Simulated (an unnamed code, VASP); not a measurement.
## Si (Fd-3m): VASP beside the unnamed code

One calculation is typed for both programs; each brings its own data sets. How far apart do they land? The cell is taken from a series of runs on this material, whose earlier steps may have relaxed, scaled, displaced or heated it; both programs get it as it stands.

Calculated with the unnamed code; plane waves, with VASP 6.6.1 beside it; HSE06.

## (1) Set-up

It takes space group Fd-3m (No. 227, cubic). The conventional cell has a = 5.441 Å, b = 5.441 Å, c = 5.441 Å, α = 90.00°, β = 90.00°, γ = 90.00°. Si has 4 Si at 2.36 Å nearest.

## (2) VASP: single point, HSE06

A single point takes one fixed geometry, so differences don't come from the geometry; what else differs is listed under the comparison.

Lines of VASP's logs that name or quote its potential files are left out.

The run reads the wave functions of an earlier VASP run, which isn't shown here.

INCAR

```
SYSTEM = Si
PREC = Accurate
ENCUT = 400
EDIFF = 1E-06
NELM = 100
ISMEAR = 0
SIGMA = 0.01
LREAL = .FALSE.
ALGO = Normal
LHFCALC = .TRUE.
AEXX = 0.25
GGA = PE
HFSCREEN = 0.208
LASPH = .TRUE.
NBANDS = 24
PRECFOCK = Fast
LORBIT = 11
LWAVE = .FALSE.
LCHARG = .FALSE.
ISIF = 2
```

POSCAR

```
Si
1.0
    5.4406389900      0.0000000000      0.0000000000
    0.0000000000      5.4406389900      0.0000000000
    0.0000000000      0.0000000000      5.4406389900
Si
8
Direct
    0.2500000000      0.2500000000      0.7500000000
    0.2500000000      0.7500000000      0.2500000000
    0.7500000000      0.2500000000      0.2500000000
    0.7500000000      0.7500000000      0.7500000000
    0.0000000000      0.0000000000      0.5000000000
    0.0000000000      0.5000000000      0.0000000000
    0.5000000000      0.0000000000      0.0000000000
    0.5000000000      0.5000000000      0.5000000000
```

KPOINTS

```
Automatic mesh
0
Gamma
3 3 3
0 0 0
```

The projector-augmented-wave data sets are Si (PBE family, release 64).

Command:

```console
$ export OMP_NUM_THREADS=3
$ mpirun -np 1 vasp_std
```

Numbers of over 12 decimals in the logs are rounded to 6 here.

Log:

```text
[banner, memory and clock lines left out]
running    1 mpi-ranks, on    1 nodes
 distrk:  each k-point on    1 cores,    1 groups
 distr:  one band on    1 cores,    1 groups
 Offloading initialized ...    1 GPUs detected
 POSCAR found type information on POSCAR Si
 POSCAR found :  1 types and       8 ions
 LDA part: xc-table for (Slater+PW92), standard interpolation
 found WAVECAR, reading the header
 POSCAR, INCAR and KPOINTS ok, starting setup
 FFT: planning ... GRIDC
 FFT: planning ... GRID_SOFT
 FFT: planning ... GRID
 reading WAVECAR
 the WAVECAR file was read successfully
 initial charge from wavefunction
 entering main loop
       N       E                     dE             d eps       ncg     rms          rms(c)
DAV:   1    -0.501023414080E+02   -0.50102E+02   -0.14085E+00   192   0.673E+00    0.693E+00
DAV:   2    -0.501146800979E+02   -0.12339E-01   -0.45993E-02   224   0.112E+00    0.449E+00
DAV:   3    -0.501131019454E+02    0.15782E-02   -0.11557E-03   224   0.163E-01    0.267E+00
DAV:   4    -0.501123477064E+02    0.75424E-03   -0.16878E-04   224   0.669E-02    0.155E+00
DAV:   5    -0.501120817010E+02    0.26601E-03   -0.62590E-05   208   0.404E-02    0.885E-01
DAV:   6    -0.501119918132E+02    0.89888E-04   -0.24410E-05   208   0.248E-02    0.505E-01
DAV:   7    -0.501119612833E+02    0.30530E-04   -0.93714E-06   216   0.151E-02    0.286E-01
DAV:   8    -0.501119507435E+02    0.10540E-04   -0.37941E-06   208   0.968E-03    0.161E-01
DAV:   9    -0.501119484560E+02    0.22875E-05   -0.10329E-06   136   0.506E-03    0.922E-02
DAV:  10    -0.501119483340E+02    0.12197E-06   -0.35481E-07   128   0.301E-03
   1 F= -.50111948E+02 E0= -.50111948E+02  d E =-.139448E-18
```

Parts of OUTCAR (step 2):

```text
ion  position               nearest neighbor table
   1  0.250  0.250  0.750-   5 2.36   6 2.36   7 2.36   8 2.36
   2  0.250  0.750  0.250-   5 2.36   6 2.36   7 2.36   8 2.36
   3  0.750  0.250  0.250-   5 2.36   6 2.36   7 2.36   8 2.36
   4  0.750  0.750  0.750-   5 2.36   6 2.36   7 2.36   8 2.36
   5  0.000  0.000  0.500-   1 2.36   2 2.36   3 2.36   4 2.36
   6  0.000  0.500  0.000-   1 2.36   2 2.36   3 2.36   4 2.36
   7  0.500  0.000  0.000-   1 2.36   2 2.36   3 2.36   4 2.36
   8  0.500  0.500  0.500-   1 2.36   2 2.36   3 2.36   4 2.36

  LATTYP: Found a simple cubic cell.
 ALAT       =     5.4406389900

 Subroutine GETGRP returns: Found 48 space group operations
 (whereof 24 operations were pure point group operations)

The static configuration has the point symmetry T_d .
 The point group associated with its full space group is O_h .

 Found      4 irreducible k-points:

   k-points           NKPTS =      4   k-points in BZ     NKDIM =     27   number of bands    NBANDS=     24

   dimension x,y,z NGX =    36 NGY =   36 NGZ =   36
   dimension x,y,z NGXF=    72 NGYF=   72 NGZF=   72

   ENCUT  =  400.0 eV  29.40 Ry    5.42 a.u.   8.87  8.87  8.87*2*pi/ulx,y,z

   NELECT =      32.0000    total number of electrons

 k-points in reciprocal lattice and weights: Automatic mesh
   0.00000000  0.00000000  0.00000000       0.037
   0.33333333  0.00000000  0.00000000       0.222
   0.33333333  0.33333333  0.00000000       0.444
   0.33333333  0.33333333  0.33333333       0.296

  exchange ACFDT corr.  =         0.00000000  see jH, gK, PRB 81, 115126

 average (electrostatic) potential at core
       1 -79.5962       2 -79.5962       3 -79.5962       4 -79.5962       5 -79.5962
       6 -79.5962       7 -79.5962       8 -79.5962

 E-fermi :   5.4799

 k-point     1 :       0.0000    0.0000    0.0000
  band No.  band energies     occupation
    ...
     12       2.3035      2.00000
     13       2.3035      2.00000
     14       5.4198      2.00000
     15       5.4198      2.00000
     16       5.4198      2.00000
     17       6.7247      0.00000
     18       6.7247      0.00000
     19       6.7247      0.00000
     20       6.7247      0.00000
     21       6.7247      0.00000
    ...

 k-point     2 :       0.3333    0.0000    0.0000
  band No.  band energies     occupation
    ...
     12       2.7922      2.00000
     13       2.7922      2.00000
     14       3.2403      2.00000
     15       4.1571      2.00000
     16       4.1571      2.00000
     17       6.7420      0.00000
     18       7.8002      0.00000
     19       8.0938      0.00000
     20       8.8825      0.00000
     21       8.8825      0.00000
    ...

 k-point     3 :       0.3333    0.3333    0.0000
  band No.  band energies     occupation
    ...
     12       2.8571      2.00000
     13       2.9570      2.00000
     14       2.9570      2.00000
     15       3.1256      2.00000
     16       4.8127      2.00000
     17       7.6460      0.00000
     18       9.0032      0.00000
     19       9.0032      0.00000
     20       9.2751      0.00000
     21       9.8348      0.00000
    ...

  Total       -0.2956074     -0.2956074     -0.2956074      0.0000000     -0.0000000      0.0000000
  in kB       -2.9408719     -2.9408719     -2.9408719      0.0000000     -0.0000000      0.0000000
  external PRESSURE =      -2.9408719 kB  Pullay stress =       0.0000000 kB

  energy-cutoff  :      400.00
  volume of cell :      161.05
      direct lattice vectors                 reciprocal lattice vectors
     5.440638990  0.000000000  0.000000000     0.183801940  0.000000000  0.000000000
     0.000000000  5.440638990  0.000000000     0.000000000  0.183801940  0.000000000
     0.000000000  0.000000000  5.440638990     0.000000000  0.000000000  0.183801940

 POSITION                                       TOTAL-FORCE (eV/Angst)
 -----------------------------------------------------------------------------------
      1.36016      1.36016      4.08048         0.000000      0.000000      0.000000
      1.36016      4.08048      1.36016         0.000000      0.000000      0.000000
      4.08048      1.36016      1.36016         0.000000     -0.000000     -0.000000
      4.08048      4.08048      4.08048         0.000000     -0.000000     -0.000000
      0.00000      0.00000      2.72032        -0.000000     -0.000000      0.000000
      0.00000      2.72032      0.00000        -0.000000      0.000000      0.000000
      2.72032      0.00000      0.00000        -0.000000      0.000000     -0.000000
      2.72032      2.72032      2.72032        -0.000000     -0.000000     -0.000000
 -----------------------------------------------------------------------------------
    total drift:                                0.000012     -0.000030     -0.000002

  FREE ENERGIE OF THE ION-ELECTRON SYSTEM (eV)
  ---------------------------------------------------
  free  energy   TOTEN  =       -50.1119483340 eV

  energy  without entropy=      -50.1119483340  energy(sigma->0) =      -50.11194833

 total charge
# of ion       s       p       d       tot
------------------------------------------
    1        0.758   0.962   0.000   1.720
    2        0.758   0.962   0.000   1.720
    3        0.758   0.962   0.000   1.720
    4        0.758   0.962   0.000   1.720
    5        0.758   0.962   0.000   1.720
    6        0.758   0.962   0.000   1.720
    7        0.758   0.962   0.000   1.720
    8        0.758   0.962   0.000   1.720
--------------------------------------------------
tot          6.062   7.696   0.000  13.758

[... 1 further part left out ...]
```

The run ends at a pressure of -0.29 GPa.

[end of part 1 of 2]

[Lines on the potential files, build, host, timing and source positions are cut from VASP's logs without a mark.]

[Logs are printed without paths, hosts, clocks, repeated set-up lines and the standing remarks that a program may print on its own settings, such as how far it seeks lower states.]

[Hosts, paths, dates, database ids (printed as entryN), source tags and the programs' standing remarks are cut or masked in the printed files.]

[VASP runs that did not converge can be left out without a line of their own.]
